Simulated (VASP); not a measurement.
# ZrO2: the band gap, functional by functional, part 3 of 3

Aim: the gap of ZrO2 on one structure at many levels of theory. The starting structure is a measured crystal structure from the Crystallography Open Database. The atoms were first relaxed with LDA in that cell, in a run that isn't shown, and the relaxed structure is the one below. Meshes and data sets differ where the inputs say so.

VASP 6.6.1.

Results so far: LDA 3.859 eV; PBE 3.976 eV; r2SCAN 4.510 eV; TB-mBJ 4.979 eV; LDA + spin-orbit coupling 3.856 eV.

### 7. Bands with r2SCAN + spin-orbit coupling

Level of this step: r2SCAN, spin-orbit coupling; plane waves and PAW (Zr_sv, O) (VASP).

INCAR

```
SYSTEM = ZrO2
PREC = Accurate
ENCUT = 460
EDIFF = 1E-06
NELM = 100
ISMEAR = 0
SIGMA = 0.03
LREAL = .FALSE.
ALGO = Normal
METAGGA = R2SCAN
LASPH = .TRUE.
LNONCOLLINEAR = .TRUE.
MAGMOM = 0 0 0 0 0 0 0 0 0 0 0 0 0 0 0 0 0 0
NBANDS = 60
GGA_COMPAT = .FALSE.
LSORBIT = .TRUE.
LMAXMIX = 4
LORBIT = 11
LWAVE = .FALSE.
LCHARG = .FALSE.
KPAR = 8
```

POSCAR

```
ZrO2
1.0
    3.6120000000      0.0000000000      0.0000000000
    0.0000000000      3.6120000000      0.0000000000
    0.0000000000      0.0000000000      5.2120000000
Zr O
2 4
Direct
    0.5000000000      0.5000000000      0.5000000000
    0.0000000000      0.0000000000      0.0000000000
    0.5000000000      0.0000000000      0.8028184351
    0.5000000000      0.0000000000      0.3028184351
    0.0000000000      0.5000000000      0.6971815649
    0.0000000000      0.5000000000      0.1971815649
```

KPOINTS

```
Automatic mesh
0
Gamma
6 6 4
0 0 0
```

KPOINTS_OPT

```
Line mode
8
Line-mode
Reciprocal
  0.00000000   0.00000000   0.00000000 GAMMA
  0.00000000   0.50000000   0.00000000 X

  0.00000000   0.50000000   0.00000000 X
  0.50000000   0.50000000   0.00000000 M

  0.50000000   0.50000000   0.00000000 M
  0.00000000   0.00000000   0.00000000 GAMMA

  0.00000000   0.00000000   0.00000000 GAMMA
  0.00000000   0.00000000   0.50000000 Z

  0.00000000   0.00000000   0.50000000 Z
  0.00000000   0.50000000   0.50000000 R

  0.00000000   0.50000000   0.50000000 R
  0.50000000   0.50000000   0.50000000 A

  0.50000000   0.50000000   0.50000000 A
  0.00000000   0.00000000   0.50000000 Z

  0.00000000   0.50000000   0.00000000 X
  0.00000000   0.50000000   0.50000000 R

  0.50000000   0.50000000   0.00000000 M
  0.50000000   0.50000000   0.50000000 A
```

Potentials, in the order of the species: Zr_sv and O (PBE family, release 64).

On the command line:

```sh
$ mpirun -np 8 vasp_ncl
```

Log:

```text
[... set-up lines as in an earlier step ...]
 entering main loop
       N       E                     dE             d eps       ncg     rms          rms(c)
DAV:   1     0.392471948186E+03    0.39247E+03   -0.25972E+04  3600   0.153E+03
DAV:   2    -0.845506538293E+02   -0.47702E+03   -0.45997E+03  4412   0.446E+02
DAV:   3    -0.120831782140E+03   -0.36281E+02   -0.36079E+02  5096   0.114E+02
DAV:   4    -0.123575204848E+03   -0.27434E+01   -0.27381E+01  5680   0.246E+01
[...]
DAV:  13    -0.920307572882E+02    0.67233E-04   -0.27548E-04  3912   0.891E-02    0.238E-02
DAV:  14    -0.920307582641E+02   -0.97583E-06   -0.32221E-05  4820   0.388E-02    0.440E-03
DAV:  15    -0.920307588585E+02   -0.59447E-06   -0.15648E-06  3240   0.838E-03
   1 F= -.92030759E+02 E0= -.92030759E+02  d E =-.158888E-43  mag=     0.0000    -0.0000    -0.0000
 Start KPOINTS_OPT (optional k-point list driver)
k-point batch [1-30\72]
       N       E                     dE             ncg
DAV:   1     0.242583229341E+04   -0.20282E+05     3600
DAV:   2    -0.112633094088E+05   -0.13689E+05     4108
DAV:   3    -0.124405749803E+05   -0.11773E+04     5248
DAV:   4    -0.125128246493E+05   -0.72250E+02     5376
DAV:   5    -0.125166316463E+05   -0.38070E+01     4964
DAV:   6    -0.125166847165E+05   -0.53070E-01     5184
DAV:   7    -0.125166863036E+05   -0.15871E-02     4968
DAV:   8    -0.125166863381E+05   -0.34428E-04     4360
DAV:   9    -0.125166863390E+05   -0.94193E-06     2904
[...]
k-point batch [61-72\72]
       N       E                     dE             ncg
DAV:   1     0.247265206739E+05   -0.18495E+05     1440
DAV:   2     0.192731772502E+05   -0.54533E+04     1624
DAV:   3     0.187828100555E+05   -0.49037E+03     2080
DAV:   4     0.187556859497E+05   -0.27124E+02     2144
DAV:   5     0.187539952015E+05   -0.16907E+01     2040
DAV:   6     0.187539732258E+05   -0.21976E-01     2120
DAV:   7     0.187539726443E+05   -0.58146E-03     2032
DAV:   8     0.187539726285E+05   -0.15806E-04     1704
DAV:   9     0.187539726281E+05   -0.44747E-06     1160
```

It took 5.2 min on 8 MPI ranks of Intel Xeon Platinum 8259CL at 2.50GHz (Skylake/Cascade Lake), shared host; peak memory 4 GiB; 41 min of CPU time.

Parts of OUTCAR (step 7):

```text
  Total       -0.7759983     -0.7759983      0.0483239      0.0000000      0.0000000      0.0000000
  in kB      -18.2840099    -18.2840099      1.1386039      0.0000000      0.0000000      0.0000000
  external PRESSURE =     -11.8098053 kB  Pullay stress =       0.0000000 kB

 POSITION                                       TOTAL-FORCE (eV/Angst)
 -----------------------------------------------------------------------------------
      1.80600      1.80600      2.60600         0.000000      0.000000     -0.000000
      0.00000      0.00000      0.00000         0.000000     -0.000000     -0.000000
      1.80600      0.00000      4.18429         0.000000      0.000000     -0.017069
      1.80600      0.00000      1.57829         0.000000      0.000000     -0.017069
      0.00000      1.80600      3.63371        -0.000000     -0.000000      0.017069
      0.00000      1.80600      1.02771         0.000000      0.000000      0.017069
 -----------------------------------------------------------------------------------
    total drift:                                0.000000     -0.000000      0.000000

  FREE ENERGIE OF THE ION-ELECTRON SYSTEM (eV)
  ---------------------------------------------------
  free  energy   TOTEN  =       -92.0307588585 eV

  energy  without entropy=      -92.0307588585  energy(sigma->0) =      -92.03075886

 magnetization (x)
# of ion       s       p       d       tot
------------------------------------------
    1        0.000   0.000   0.000   0.000
    2        0.000   0.000   0.000   0.000
    3        0.000   0.000   0.000   0.000
    4        0.000   0.000   0.000   0.000
    5        0.000   0.000   0.000   0.000
    6        0.000   0.000   0.000   0.000
--------------------------------------------------
tot          0.000   0.000   0.000   0.000

 magnetization (y)
# of ion       s       p       d       tot
------------------------------------------
    1        0.000   0.000   0.000   0.000
    2        0.000   0.000   0.000   0.000
    3        0.000  -0.000   0.000  -0.000
    4        0.000   0.000   0.000   0.000
    5        0.000  -0.000   0.000  -0.000
    6        0.000   0.000   0.000   0.000
--------------------------------------------------
tot          0.000  -0.000   0.000   0.000

 magnetization (z)
# of ion       s       p       d       tot
------------------------------------------
    1        0.000   0.000   0.000   0.000
    2        0.000   0.000   0.000   0.000
    3       -0.000  -0.000   0.000  -0.000
    4       -0.000  -0.000   0.000  -0.000
    5       -0.000   0.000   0.000  -0.000
    6       -0.000  -0.000   0.000  -0.000
--------------------------------------------------
tot         -0.000  -0.000   0.000  -0.000

[... 2 parts as in an earlier step ...]

[... 1 further part left out ...]
[key lines of the parts left out:]
E-fermi :   6.2326
```

r2SCAN + spin-orbit coupling gives a least gap of 4.507 eV, and a least direct gap of 4.643 eV. The least gap is -0.003 eV from that of r2SCAN.

### 8. Bands with TB-mBJ + spin-orbit coupling

INCAR, as its differences from that of step 7:

```diff
@@ -4,3 +4,3 @@
 EDIFF = 1E-06
-NELM = 100
+NELM = 150
 ISMEAR = 0
@@ -9,3 +9,3 @@
 ALGO = Normal
-METAGGA = R2SCAN
+METAGGA = MBJ
 LASPH = .TRUE.
```

POSCAR is that of step 7.

KPOINTS is that of step 7.

KPOINTS_OPT is that of step 7.

On the command line:

```sh
$ mpirun -np 8 vasp_ncl
```

Log:

```text
[... set-up lines as in an earlier step ...]
 entering main loop
       N       E                     dE             d eps       ncg     rms          rms(c)
DAV:   1     0.842588961036E+03    0.84259E+03   -0.25490E+04  3600   0.150E+03
DAV:   2     0.384231653753E+03   -0.45836E+03   -0.43998E+03  4340   0.433E+02
DAV:   3     0.346300416154E+03   -0.37931E+02   -0.37717E+02  5156   0.113E+02
DAV:   4     0.343051906752E+03   -0.32485E+01   -0.32429E+01  5776   0.255E+01
[...]
DAV:  48     0.353892053200E+03    0.76730E-05   -0.16590E-10  1860   0.838E-05    0.395E-05
DAV:  49     0.353892061528E+03    0.83284E-05   -0.85110E-11  1860   0.537E-05    0.502E-05
DAV:  50     0.353892062130E+03    0.60223E-06   -0.39146E-11  1848   0.328E-05
   1 F= 0.35389206E+03 E0= 0.35389206E+03  d E =-.752696E-34  mag=     0.0000     0.0000     0.0000
 Start KPOINTS_OPT (optional k-point list driver)
k-point batch [1-30\72]
       N       E                     dE             ncg
DAV:   1     0.391918879017E+04   -0.18789E+05     3608
DAV:   2    -0.972638133277E+04   -0.13646E+05     4100
DAV:   3    -0.108468991034E+05   -0.11205E+04     5252
DAV:   4    -0.109185135751E+05   -0.71614E+02     5600
[...]
DAV:   8    -0.109227282660E+05   -0.63175E-04     4548
DAV:   9    -0.109227282681E+05   -0.20639E-05     3408
DAV:  10    -0.109227282683E+05   -0.17280E-06     2704
[...]
k-point batch [61-72\72]
       N       E                     dE             ncg
DAV:   1     0.253228591462E+05   -0.17899E+05     1440
DAV:   2     0.199040033146E+05   -0.54189E+04     1600
DAV:   3     0.194250603026E+05   -0.47894E+03     2032
DAV:   4     0.193975626820E+05   -0.27498E+02     2224
DAV:   5     0.193957138108E+05   -0.18489E+01     2044
DAV:   6     0.193956817813E+05   -0.32030E-01     2152
DAV:   7     0.193956806371E+05   -0.11443E-02     2016
DAV:   8     0.193956806128E+05   -0.24313E-04     1888
DAV:   9     0.193956806120E+05   -0.72229E-06     1328
```

Elapsed: 4 min, on 8 MPI ranks; peak memory 4.1 GiB.

From OUTCAR (step 8):

```text
  Total      -52.2757105    -52.2757105    -49.2170577      0.0000000      0.0000000      0.0000000
  in kB    -1231.7161513  -1231.7161513  -1159.6484150      0.0000000      0.0000000      0.0000000
  external PRESSURE =   -1207.6935726 kB  Pullay stress =       0.0000000 kB

 POSITION                                       TOTAL-FORCE (eV/Angst)
 -----------------------------------------------------------------------------------
      1.80600      1.80600      2.60600        -0.000000      0.000000      0.000000
      0.00000      0.00000      0.00000         0.000000     -0.000000      0.000000
      1.80600      0.00000      4.18429         0.000000      0.000000     -0.600964
      1.80600      0.00000      1.57829         0.000000     -0.000000     -0.600964
      0.00000      1.80600      3.63371         0.000000      0.000000      0.600964
      0.00000      1.80600      1.02771        -0.000000      0.000000      0.600964
 -----------------------------------------------------------------------------------
    total drift:                                0.000000     -0.000000      0.000000

  FREE ENERGIE OF THE ION-ELECTRON SYSTEM (eV)
  ---------------------------------------------------
  free  energy   TOTEN  =       353.8920621305 eV

  energy  without entropy=      353.8920621305  energy(sigma->0) =      353.89206213

 magnetization (y)
# of ion       s       p       d       tot
------------------------------------------
    1        0.000   0.000   0.000   0.000
    2        0.000  -0.000   0.000   0.000
    3        0.000  -0.000   0.000  -0.000
    4        0.000  -0.000   0.000  -0.000
    5       -0.000  -0.000   0.000  -0.000
    6        0.000   0.000   0.000   0.000
--------------------------------------------------
tot          0.000  -0.000   0.000  -0.000

 magnetization (z)
# of ion       s       p       d       tot
------------------------------------------
    1        0.000  -0.000   0.000   0.000
    2        0.000  -0.000   0.000  -0.000
    3        0.000   0.000   0.000   0.000
    4       -0.000   0.000   0.000  -0.000
    5        0.000   0.000   0.000   0.000
    6        0.000   0.000   0.000   0.000
--------------------------------------------------
tot          0.000   0.000   0.000   0.000

[... 3 parts as in an earlier step ...]

[... 1 further part left out ...]
[key lines of the parts left out:]
E-fermi :   6.9730
```

TB-mBJ + spin-orbit coupling gives a least gap of 4.975 eV, and a least direct gap of 5.046 eV. The least gap is -0.004 eV from that of TB-mBJ.

### 9. Bands with HSE06

HSE06 mixes in a quarter of exact exchange at short range, at far higher cost; in semiconductors this cures much of the gap error, while metals seldom gain. This run uses a 4×4×3 mesh. Its starting orbitals come from a semilocal run on the same mesh, not shown.

INCAR

```
SYSTEM = ZrO2
PREC = Accurate
ENCUT = 460
EDIFF = 1E-06
NELM = 100
ISMEAR = 0
SIGMA = 0.03
LREAL = .FALSE.
ALGO = Normal
LHFCALC = .TRUE.
AEXX = 0.25
GGA = PE
HFSCREEN = 0.2
LASPH = .TRUE.
NBANDS = 30
PRECFOCK = Fast
LORBIT = 11
LWAVE = .FALSE.
LCHARG = .FALSE.
KPAR = 4
```

POSCAR is that of step 8.

KPOINTS

```
Automatic mesh
0
Gamma
4 4 3
0 0 0
```

KPOINTS_OPT is that of step 8.

On the command line:

```sh
$ mpirun -np 8 vasp_std
```

Log:

```text
[banner, memory and clock lines left out]
running    8 mpi-ranks, on    1 nodes
[...]
[... a notice as in an earlier step ...]

 LDA part: xc-table for (Slater+PW92), standard interpolation
 found WAVECAR, reading the header
 POSCAR, INCAR and KPOINTS ok, starting setup
[...]
reading WAVECAR
 the WAVECAR file was read successfully
 initial charge from wavefunction
 entering main loop
       N       E                     dE             d eps       ncg     rms          rms(c)
DAV:   1    -0.695570288064E+02   -0.69557E+02   -0.32965E+00   750   0.123E+01    0.269E+00
DAV:   2    -0.694660159497E+02    0.91013E-01   -0.24147E-01   786   0.406E+00    0.125E+00
DAV:   3    -0.694534401179E+02    0.12576E-01   -0.15915E-01   792   0.221E+00    0.656E-01
DAV:   4    -0.694555891600E+02   -0.21490E-02   -0.10581E-02  1004   0.557E-01    0.394E-01
DAV:   5    -0.694540799684E+02    0.15092E-02   -0.40576E-03   798   0.427E-01    0.163E-01
DAV:   6    -0.694540753215E+02    0.46469E-05   -0.64272E-04   862   0.163E-01    0.851E-02
[...]
DAV:   9    -0.694539940753E+02    0.51099E-06   -0.51083E-06   784   0.178E-02
   1 F= -.69453994E+02 E0= -.69453994E+02  d E =-.482739E-12
 Start KPOINTS_OPT (optional k-point list driver)
k-point batch [1-12\72]
       N       E                     dE             ncg
DAV:   1     0.645298922864E+03   -0.98865E+04      720
DAV:   2    -0.499159595454E+04   -0.56369E+04      824
DAV:   3    -0.563487091539E+04   -0.64327E+03     1126
DAV:   4    -0.568700252342E+04   -0.52132E+02     1004
DAV:   5    -0.568919887105E+04   -0.21963E+01     1032
DAV:   6    -0.568926213749E+04   -0.63266E-01     1030
DAV:   7    -0.568926370983E+04   -0.15723E-02      998
DAV:   8    -0.568926374872E+04   -0.38885E-04      992
DAV:   9    -0.568926374966E+04   -0.94517E-06      510
[...]
k-point batch [61-72\72]
       N       E                     dE             ncg
DAV:   1     0.627515939716E+03   -0.19456E+05      720
DAV:   2    -0.494260767558E+04   -0.55701E+04      802
DAV:   3    -0.560360360673E+04   -0.66100E+03     1128
DAV:   4    -0.566598573012E+04   -0.62382E+02     1010
[...]
DAV:   8    -0.566856320162E+04   -0.60909E-04      992
DAV:   9    -0.566856320374E+04   -0.21222E-05      528
DAV:  10    -0.566856320387E+04   -0.12436E-06      498
```

The job ended after 12 min (8 MPI ranks; peak memory 2.4 GiB; 1.6 h of CPU time).

Parts of OUTCAR (step 9):

```text
 POSITION                                       TOTAL-FORCE (eV/Angst)
 -----------------------------------------------------------------------------------
      1.80600      1.80600      2.60600         0.000000      0.000000      0.000000
      0.00000      0.00000      0.00000        -0.000000      0.000000      0.000000
      1.80600      0.00000      4.18429        -0.000000      0.000000      0.015903
      1.80600      0.00000      1.57829        -0.000000     -0.000000      0.015903
      0.00000      1.80600      3.63371        -0.000000      0.000000     -0.015903
      0.00000      1.80600      1.02771         0.000000      0.000000     -0.015903
 -----------------------------------------------------------------------------------
    total drift:                               -0.000004      0.000004     -0.000000

  FREE ENERGIE OF THE ION-ELECTRON SYSTEM (eV)
  ---------------------------------------------------
  free  energy   TOTEN  =       -69.4539940753 eV

  energy  without entropy=      -69.4539940753  energy(sigma->0) =      -69.45399408

[... 1 part as in an earlier step ...]

[... 2 further parts left out ...]
[key lines of the parts left out:]
E-fermi :   5.3572
```

HSE06 gives a least gap of 5.653 eV, and a least direct gap of 5.785 eV. The least gap is +1.794 eV from that of LDA, on another mesh, which alone can move a gap by some hundredths of an eV.

### 10. The runs compared

```csv
level,gap (eV),least direct gap (eV),mesh,core minutes
LDA,3.859,3.995,6×6×4,2.8
PBE,3.976,4.113,6×6×4,3.07
r2SCAN,4.51,4.654,6×6×4,9.33
TB-mBJ,4.979,5.054,6×6×4,9.47
LDA + spin-orbit coupling,3.856,3.986,6×6×4,10.1
r2SCAN + spin-orbit coupling,4.507,4.643,6×6×4,41.7
TB-mBJ + spin-orbit coupling,4.975,5.046,6×6×4,32.0
HSE06,5.653,5.785,4×4×3,96.0
```

Core minutes are wall time times ranks of the run shown, on a shared host.

### 11. Summary of results

```
gap, LDA                          : 3.859 eV
gap, PBE                          : 3.976 eV
gap, r2SCAN                       : 4.510 eV
gap, TB-mBJ                       : 4.979 eV
gap, LDA + spin-orbit coupling    : 3.856 eV
gap, r2SCAN + spin-orbit coupling : 4.507 eV
gap, TB-mBJ + spin-orbit coupling : 4.975 eV
gap, HSE06                        : 5.653 eV
```

Without spin-orbit coupling the gap of ZrO2 runs from 3.859 eV (LDA) to 5.653 eV (HSE06). HSE06 gives +1.68 eV from PBE, on another mesh, which alone can move a gap by some hundredths of an eV. TB-mBJ lies -0.67 eV from HSE06, on another mesh, which alone can move a gap by some hundredths of an eV. Spin-orbit coupling changes the LDA gap by -0.003 eV. Spin-orbit coupling changes the r2SCAN gap by -0.003 eV. Spin-orbit coupling changes the TB-mBJ gap by -0.004 eV. These are gaps between Kohn-Sham or generalised Kohn-Sham levels of a static lattice, without excitons or temperature. Further runs on this material are not shown.

[Lines on the potential files, build, host, timing and source positions are cut from VASP's logs without a mark.]

[Logs are printed without paths, hosts, clocks, repeated set-up lines and the standing remarks that a program may print on its own settings, such as how far it seeks lower states.]

[Hosts, paths, dates, database ids (printed as entryN), source tags and the programs' standing remarks are cut or masked in the printed files.]
